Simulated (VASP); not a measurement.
# YTe (I4/mmm) in VASP: notebook

The runs below take YTe through single point, with r2SCAN.

Program: VASP 6.6.1. These are calculated values, not measurements. Logs are shortened: lines on timing, memory, paths and dates and some standing lists are left out, and cuts for length are marked.

### Step 1. The cell of the first run

It takes space group I4/mmm (No. 139, tetragonal). The conventional cell has a = 3.965 Å, b = 3.965 Å, c = 6.095 Å, α = 90.00°, β = 90.00°, γ = 90.00°. Y (site symmetry 4/mmm) has 6 Te at 2.80 to 3.05 Å within 3.7 Å. Te (site symmetry 4/mmm) has 6 Y at 2.80 to 3.05 Å within 3.7 Å.

### Step 2. Single point, r2SCAN (strain -0.080 along x and y, +0.000 along z)

File POSCAR:

```
YTe
1.0
    0.0000000000      2.8037000000      3.0475000000
    2.8037000000      0.0000000000      3.0475000000
    2.8037000000      2.8037000000      0.0000000000
Y Te
1 1
Direct
    0.0000000000      0.0000000000      0.0000000000
    0.5000000000      0.5000000000      0.5000000000
```

File INCAR.step1:

```
SYSTEM = YTe
  PREC = Accurate
  ENCUT = 520
  ISMEAR = 0
  SIGMA = 0.15
  LREAL = .FALSE.
  LASPH = .TRUE.
  NELM = 80
  NBANDS = 16
  GGA = PE
  ALGO = Normal
  EDIFF = 1E-4
  LWAVE = .TRUE.
  LCHARG = .FALSE.
```

File INCAR.step2:

```
SYSTEM = YTe
  PREC = Accurate
  ENCUT = 520
  EDIFF = 1E-6
  ISMEAR = 0
  SIGMA = 0.15
  LREAL = .FALSE.
  LASPH = .TRUE.
  NELM = 80
  ALGO = Normal
  ISIF = 2
  LWAVE = .FALSE.
  LCHARG = .FALSE.
  METAGGA = R2SCAN
  LMIXTAU = .TRUE.
  NBANDS = 16
  ISTART = 1
```

File KPOINTS:

```
regular mesh
0
G
  14 14 14
  0 0 0
```

Potentials or basis: VASP PAW PBE potentials, release 64 (Y_sv, Te).

The run is started by

```sh
cat potpaw_PBE.64/Y_sv/POTCAR potpaw_PBE.64/Te/POTCAR > POTCAR
cp INCAR.step1 INCAR
mpirun -np 1 vasp_std > vasp.out
cp INCAR.step2 INCAR
mpirun -np 1 vasp_std > vasp.out
```

OUTCAR:

```text
SYSTEM = YTe
   PREC = Accurate
   ENCUT = 520
   EDIFF = 1E-6
   ISMEAR = 0
   LREAL = .FALSE.
   LASPH = .TRUE.
   NELM = 80
   ISIF = 2
   METAGGA = R2SCAN
   ISTART = 1

 ion  position               nearest neighbor table
   1  0.000  0.000  0.000-   2 2.80   2 2.80   2 2.80   2 2.80   2 3.05   2 3.05
   2  0.500  0.500  0.500-   1 2.80   1 2.80   1 2.80   1 2.80   1 3.05   1 3.05

  LATTYP: Found a body centered tetragonal cell.
 ALAT       =     3.9650305648
 C/A-ratio  =     1.5371886548

  Lattice vectors:

 A1 = (  -2.8037000000,   0.0000000000,   3.0475000000)
 A2 = (   2.8037000000,   0.0000000000,   3.0475000000)
 A3 = (   0.0000000000,   2.8037000000,  -3.0475000000)

Analysis of symmetry for initial positions (statically):
=====================================================================
 Subroutine PRICEL returns:
 Original cell was already a primitive cell.

 Routine SETGRP: Setting up the symmetry group for a
 body centered tetragonal supercell.

 Subroutine GETGRP returns: Found 16 space group operations
 (whereof 16 operations were pure point group operations)
 out of a pool of 16 trial point group operations.

The static configuration has the point symmetry D_4h.

Analysis of symmetry for dynamics (positions and initial velocities):
=====================================================================
 Subroutine PRICEL returns:
 Original cell was already a primitive cell.

 Routine SETGRP: Setting up the symmetry group for a
 body centered tetragonal supercell.

 Subroutine GETGRP returns: Found 16 space group operations
 (whereof 16 operations were pure point group operations)
 out of a pool of 16 trial point group operations.

The dynamic configuration has the point symmetry D_4h.

 Subroutine INISYM returns: Found 16 space group operations
 (whereof 16 operations are pure point group operations),
 and found     1 'primitive' translations

----------------------------------------------------------------------------------------

                                     Primitive cell

  volume of cell :      47.9112

  direct lattice vectors                    reciprocal lattice vectors
     0.000000000  2.803700000  3.047500000    -0.178335771  0.178335771  0.164068909
     2.803700000  0.000000000  3.047500000     0.178335771 -0.178335771  0.164068909
     2.803700000  2.803700000  0.000000000     0.178335771  0.178335771 -0.164068909

  length of vectors
     4.141013154  4.141013154  3.965030565     0.300875225  0.300875225  0.300875225

  position of ions in fractional coordinates (direct lattice)
     0.000000000  0.000000000  0.000000000
     0.500000000  0.500000000  0.500000000

  ion indices of the primitive-cell ions
   primitive index   ion index
                 1           1
                 2           2

----------------------------------------------------------------------------------------

 KPOINTS: regular mesh

Automatic generation of k-mesh.
 Grid dimensions read from file:
 generate k-points for:   14   14   14

 Generating k-lattice:

  Cartesian coordinates                     Fractional coordinates (reciprocal lattice)
    -0.012738269  0.012738269  0.011719208     0.071428571 -0.000000000  0.000000000
     0.012738269 -0.012738269  0.011719208    -0.000000000  0.071428571  0.000000000
     0.012738269  0.012738269 -0.011719208     0.000000000  0.000000000  0.071428571

  Length of vectors
     0.021491088  0.021491088  0.021491088

  Shift w.r.t. Gamma in fractional coordinates (k-lattice)
     0.000000000  0.000000000  0.000000000

 Subroutine IBZKPT returns following result:
 ===========================================

 Found    244 irreducible k-points:

 Following reciprocal coordinates:
            Coordinates               Weight
  0.000000  0.000000  0.000000      1.000000
  0.071429  0.000000  0.000000      8.000000
  0.142857  0.000000  0.000000      8.000000
  0.214286  0.000000  0.000000      8.000000
  0.285714  0.000000  0.000000      8.000000
  0.357143  0.000000  0.000000      8.000000
[... 16 lines left out ...]
  0.214286  0.142857  0.000000      8.000000
  0.285714  0.142857  0.000000      8.000000
 [... further k-points ...]
   k-points           NKPTS =    244   k-points in BZ     NKDIM =    244   number of bands    NBANDS=     16
   number of dos      NEDOS =    301   number of ions     NIONS =      2
   total plane-waves  NPLWV =  30720
   dimension x,y,z NGX =    32 NGY =   32 NGZ =   30
   dimension x,y,z NGXF=    64 NGYF=   64 NGZF=   60
   ions per type =               1   1
   NGX,Y,Z   is equivalent  to a cutoff of  12.85, 12.85, 12.58 a.u.
   NGXF,Y,Z  is equivalent  to a cutoff of  25.69, 25.69, 25.16 a.u.
 SYSTEM =  YTe
   PREC   = accura    normal or accurate (medium, high low for compatibility)
   ISTART =      1    job   : 0-new  1-cont  2-samecut
   ICHARG =      0    charge: 1-file 2-atom 10-const
   ISPIN  =      1    spin polarized calculation?
[... 44 lines left out ...]

  energy without entropy =      -47.96006626  energy(sigma->0) =      -47.96584319

 E-fermi :   8.7580     XC(G=0): -11.2044

 val. band max:        8.7559875037   @ k =  -0.1429  -0.0000   0.1429
 cond. band min:       8.7592878710   @ k =   0.1429  -0.0000   0.0714
 fundamental gap:      0.0033003673
 Fermi energy:         8.7580429948

 k-point     1 :       0.0000    0.0000    0.0000
  band No.  band energies     occupation
      1     -36.2039      2.00000
      2     -15.6452      2.00000
      3     -15.6452      2.00000
      4     -15.5845      2.00000
      5      -5.8942      2.00000
      6       6.1900      2.00000
[... 8 lines left out ...]
     15      14.3329      0.00000
     16      20.1555      0.00000

 k-point     2 :       0.0714    0.0000    0.0000
  band No.  band energies     occupation
      1     -36.2029      2.00000
      2     -15.6601      2.00000
      3     -15.6441      2.00000
      4     -15.5885      2.00000
      5      -5.8218      2.00000
      6       5.8334      2.00000
[... 8 lines left out ...]
     15      14.5699      0.00000
     16      19.2184      0.00000

 k-point     3 :       0.1429    0.0000    0.0000
  band No.  band energies     occupation
      1     -36.2003      2.00000
      2     -15.7051      2.00000
      3     -15.6410      2.00000
      4     -15.5963      2.00000
      5      -5.6128      2.00000
      6       4.9466      2.00000
[... 8 lines left out ...]
     15      15.1951      0.00000
     16      18.0721      0.00000

 k-point     4 :       0.2143    0.0000    0.0000
  band No.  band energies     occupation
      1     -36.1964      2.00000
      2     -15.7718      2.00000
      3     -15.6365      2.00000
      4     -15.6041      2.00000
      5      -5.2913      2.00000
      6       3.9054      2.00000
[... 8 lines left out ...]
     15      15.8621      0.00000
     16      17.3906      0.00000

 k-point     5 :       0.2857    0.0000    0.0000
  band No.  band energies     occupation
      1     -36.1921      2.00000
      2     -15.8450      2.00000
      3     -15.6314      2.00000
      4     -15.6114      2.00000
      5      -4.8985      2.00000
      6       2.9199      2.00000
[... 8 lines left out ...]
     15      16.3006      0.00000
     16      17.1692      0.00000

 k-point     6 :       0.3571    0.0000    0.0000
  band No.  band energies     occupation
      1     -36.1883      2.00000
      2     -15.9096      2.00000
      3     -15.6269      2.00000
      4     -15.6176      2.00000
      5      -4.4970      2.00000
      6       2.0914      2.00000
[... 8 lines left out ...]
     15      15.4102      0.00000
     16      16.3267      0.00000
[... 267 lines left out ...]
 k-point    21 :      -0.0714    0.0714    0.0000
  band No.  band energies     occupation
      1     -36.2012      2.00000
      2     -15.6966      2.00000
      3     -15.6380      2.00000
      4     -15.5913      2.00000
      5      -5.6786      2.00000
      6       5.3031      2.00000
[... 8 lines left out ...]
     15      14.9858      0.00000
     16      18.6084      0.00000

 k-point    22 :       0.1429    0.1429    0.0000
  band No.  band energies     occupation
      1     -36.2001      2.00000
      2     -15.6577      2.00000
      3     -15.6577      2.00000
      4     -15.6289      2.00000
      5      -5.6434      2.00000
      6       4.3393      2.00000
[... 8 lines left out ...]
     15      15.2879      0.00000
     16      17.6141      0.00000

 k-point    23 :       0.2143    0.1429    0.0000
  band No.  band energies     occupation
      1     -36.1976      2.00000
      2     -15.6927      2.00000
      3     -15.6616      2.00000
      4     -15.6345      2.00000
      5      -5.4720      2.00000
      6       3.7988      2.00000
[... 8 lines left out ...]
     15      15.8588      0.00000
     16      16.5636      0.00000

 k-point    24 :       0.2857    0.1429    0.0000
  band No.  band energies     occupation
      1     -36.1941      2.00000
      2     -15.7539      2.00000
      3     -15.6614      2.00000
      4     -15.6360      2.00000
      5      -5.1996      2.00000
      6       3.2540      2.00000
[... 8 lines left out ...]
     15      15.8154      0.00000
     16      16.6664      0.00000

 [... further k-points ...]
[... 5 lines left out ...]
  --------------------------------------------------------------------------------------
  -------------------------------------------------------------------------------------
  Total        9.1911503      9.1911503      1.6844986      0.0000000     -0.0000000     -0.0000000
  in kB      307.3573868    307.3573868     56.3306097      0.0000000     -0.0000000     -0.0000000
  external PRESSURE =     223.6817944 kB  Pullay stress =       0.0000000 kB

 VOLUME and BASIS-vectors are now :
 -----------------------------------------------------------------------------
  energy-cutoff  :      520.00
  volume of cell :       47.91
      direct lattice vectors                 reciprocal lattice vectors
     0.000000000  2.803700000  3.047500000    -0.178335771  0.178335771  0.164068909
     2.803700000  0.000000000  3.047500000     0.178335771 -0.178335771  0.164068909
     2.803700000  2.803700000  0.000000000     0.178335771  0.178335771 -0.164068909

 POSITION                                       TOTAL-FORCE (eV/Angst)
 -----------------------------------------------------------------------------------
      0.00000      0.00000      0.00000        -0.000000      0.000000      0.000000
      2.80370      2.80370      3.04750         0.000000     -0.000000      0.000000
 -----------------------------------------------------------------------------------
    total drift:                                0.000000     -0.000000     -0.000000

  FREE ENERGIE OF THE ION-ELECTRON SYSTEM (eV)
  ---------------------------------------------------
  free  energy   TOTEN  =       -47.9716201258 eV

  energy  without entropy=      -47.9600662606  energy(sigma->0) =      -47.96584319
```

Run time: 8.7 min. Hardware: 1 thread of AMD EPYC 9R45 (Zen 5), shared host; peak memory 0.33 GiB.

What came out:

- Free energy: -47.9716 eV
- Pressure: 22.4 GPa
- Band gap on the k mesh: zero (an odd number of electrons rules out a gap without spin polarisation)

Stress tensor (GPa, compression positive):
```
30.74  0.00  0.00
 0.00 30.74  0.00
 0.00  0.00  5.63
```

Caveat: the cell differs from its parent crystal (strain -0.080 along x and y, +0.000 along z); the stress differs along the axes, from 6 to 31 GPa; the PAW data sets were made with another functional, which shifts forces and pressure a little; spin-orbit coupling is left out, which moves the levels of the heavy elements; an odd number of electrons without spin polarisation forces a metal; a magnetic or distorted state may lie lower.

### Step 3. Single point, r2SCAN (strain -0.080 along x and y, +0.080 along z)

File POSCAR:

```
YTe
1.0
    0.0000000000      2.8037000000      3.2913000000
    2.8037000000      0.0000000000      3.2913000000
    2.8037000000      2.8037000000      0.0000000000
Y Te
1 1
Direct
    0.0000000000      0.0000000000      0.0000000000
    0.5000000000      0.5000000000      0.5000000000
```

File INCAR.step1:

```
SYSTEM = YTe
PREC     = Accurate       ! precision mode
ENCUT    = 520            ! plane-wave cutoff, eV
ISMEAR   = 0              ! smearing method
SIGMA    = 0.15           ! smearing width, eV
LREAL    = .FALSE.        ! projectors in reciprocal space
LASPH    = .TRUE.         ! aspherical terms in the spheres
NELM     = 60             ! most SCF steps
NBANDS   = 16             ! bands
GGA      = PE             ! functional
ALGO     = Normal         ! electronic algorithm
EDIFF    = 1E-4           ! SCF threshold, eV
LWAVE    = .TRUE.         ! write WAVECAR
LCHARG   = .FALSE.        ! write CHGCAR
```

File INCAR.step2:

```
SYSTEM = YTe
PREC     = Accurate       ! precision mode
ENCUT    = 520            ! plane-wave cutoff, eV
EDIFF    = 1E-6           ! SCF threshold, eV
ISMEAR   = 0              ! smearing method
SIGMA    = 0.15           ! smearing width, eV
LREAL    = .FALSE.        ! projectors in reciprocal space
LASPH    = .TRUE.         ! aspherical terms in the spheres
NELM     = 60             ! most SCF steps
ALGO     = Normal         ! electronic algorithm
ISIF     = 2              ! what is computed and relaxed
LWAVE    = .FALSE.        ! write WAVECAR
LCHARG   = .TRUE.         ! write CHGCAR
METAGGA  = R2SCAN         ! meta-GGA
LMIXTAU  = .TRUE.       
LELF     = .TRUE.         ! ELF
LVHAR    = .TRUE.       
NBANDS   = 16             ! bands
ISTART   = 1
```

KPOINTS is that of step 2.

Potentials or basis: VASP PAW PBE potentials, release 64 (Y_sv, Te).

The run is started by

```sh
cat potpaw_PBE.64/Y_sv/POTCAR potpaw_PBE.64/Te/POTCAR > POTCAR
cp INCAR.step1 INCAR
mpirun -np 1 vasp_std > vasp.out
cp INCAR.step2 INCAR
mpirun -np 1 vasp_std > vasp.out
```

Run time: 8.6 min. Hardware: 1 thread of AMD EPYC 9R45 (Zen 5), shared host; peak memory 0.35 GiB.

Results (log left out):

| Quantity | Value |
| --- | --- |
| Free energy | -47.9581 eV |
| Pressure | 16.5 GPa |
| Band gap on the k mesh | zero (an odd number of electrons rules out a gap without spin polarisation) |

Stress tensor (GPa, compression positive):
```
27.23  0.00  0.00
 0.00 27.23  0.00
 0.00  0.00 -4.85
```

Levels at points of the mesh, in eV from the Fermi level:
```tsv
k point	band 7	band 8	band 9	band 10	band 11	band 12
(0.00, 0.00, 0.00)	-2.24	-2.24	-1.24	-0.55	0.21	0.21
(0.50, 0.00, 0.00)	-4.93	-4.83	1.65	2.03	2.35	2.58
(0.50, 0.50, 0.00)	-3.10	-3.10	-2.33	1.22	2.68	2.93
(0.50, 0.00, 0.50)	-4.00	-3.83	-2.16	1.29	2.19	2.63
```

Caveat: the cell differs from its parent crystal (strain -0.080 along x and y, +0.080 along z); the stress differs along the axes, from -5 to 27 GPa; the PAW data sets were made with another functional, which shifts forces and pressure a little; spin-orbit coupling is left out, which moves the levels of the heavy elements; an odd number of electrons without spin polarisation forces a metal; a magnetic or distorted state may lie lower.

### Step 4. Single point, r2SCAN (strain +0.000 along x and y, -0.080 along z)

File POSCAR:

```
YTe
1.0
    0.0000000000      3.0475000000      2.8037000000
    3.0475000000      0.0000000000      2.8037000000
    3.0475000000      3.0475000000      0.0000000000
Y Te
1 1
Direct
    0.0000000000      0.0000000000      0.0000000000
    0.5000000000      0.5000000000      0.5000000000
```

File INCAR.step1:

```
SYSTEM = YTe
ALGO = Normal
EDIFF = 1E-4
ENCUT = 520
GGA = PE
ISMEAR = 0
LASPH = .True.
LCHARG = .False.
LREAL = .False.
LWAVE = .True.
NBANDS = 16
NELM = 100
PREC = Accurate
SIGMA = 0.15
```

File INCAR.step2:

```
SYSTEM = YTe
ALGO = Normal
EDIFF = 1E-7
ENCUT = 520
ISIF = 2
ISMEAR = 0
ISTART = 1
LASPH = .True.
LCHARG = .False.
LMIXTAU = .True.
LREAL = .False.
LWAVE = .False.
METAGGA = R2SCAN
NBANDS = 16
NELM = 100
PREC = Accurate
SIGMA = 0.15
```

File KPOINTS:

```
k-points
0
Gamma
  14 14 14
  0 0 0
```

The run is started by

```sh
cat potpaw_PBE.64/Y_sv/POTCAR potpaw_PBE.64/Te/POTCAR > POTCAR
cp INCAR.step1 INCAR
mpirun -np 1 vasp_std > vasp.out
cp INCAR.step2 INCAR
mpirun -np 1 vasp_std > vasp.out
```

Wall time 9.5 min (1 thread of AMD EPYC 9R45 (Zen 5), shared host); peak memory 0.35 GiB.

Results (log left out):

```yaml
Free_energy: -48.3766 eV
Pressure: 11.8 GPa
Band_gap_on_the_k_mesh: zero (an odd number of electrons rules out a gap without spin polarisation)
```

Stress tensor (GPa, compression positive):
```
 4.04  0.00  0.00
 0.00  4.04  0.00
 0.00  0.00 27.30
```

Levels at points of the mesh, in eV from the Fermi level:
```csv
k point,band 7,band 8,band 9,band 10,band 11,band 12
"(0.00, 0.00, 0.00)",-2.60,-2.29,-0.60,-0.60,0.15,0.16
"(0.50, 0.00, 0.00)",-4.84,-4.81,1.78,1.93,2.22,2.40
"(0.50, 0.50, 0.00)",-4.09,-4.09,-2.23,1.64,2.12,2.85
"(0.50, 0.00, 0.50)",-3.61,-3.57,-2.24,1.18,2.37,2.77
```

Caveat: the cell differs from its parent crystal (strain +0.000 along x and y, -0.080 along z); the stress differs along the axes, from 4 to 27 GPa; the PAW data sets were made with another functional, which shifts forces and pressure a little; spin-orbit coupling is left out, which moves the levels of the heavy elements; an odd number of electrons without spin polarisation forces a metal; a magnetic or distorted state may lie lower.

### Step 5. The runs side by side

| cell | gap on the mesh (eV) | pressure (GPa) |
| --- | --- | --- |
| a = 4.141, b = 4.141, c = 3.965 Å, angles 61.4, 61.4, 57.2°, 2 atoms | none | 22.4 |
| a = 4.324, b = 4.324, c = 3.965 Å, angles 62.7, 62.7, 54.6°, 2 atoms | none | 16.5 |
| a = 4.141, b = 4.141, c = 4.310 Å, angles 58.6, 58.6, 62.7°, 2 atoms | none | 11.8 |

Alike in all rows: task single point; level r2SCAN; potentials or basis VASP PAW PBE potentials, release 64 (Y_sv, Te); no spin polarisation; k mesh 14 × 14 × 14; cutoff (eV) 520; smearing gaussian 0.15 eV.

Caveats: the PAW data sets were made with another functional, which shifts forces and pressure a little; spin-orbit coupling is left out, which moves the levels of the heavy elements; an odd number of electrons without spin polarisation forces a metal; a magnetic or distorted state may lie lower; the stress differs along the axes, from 6 to 31 GPa (at least some runs); the stress differs along the axes, from -5 to 27 GPa (at least some runs); the stress differs along the axes, from 4 to 27 GPa (at least some runs).

Absolute energies hang on the potentials; compare differences alone.

The gap in the log of VASP goes by the Fermi energy; the results here count the filled bands.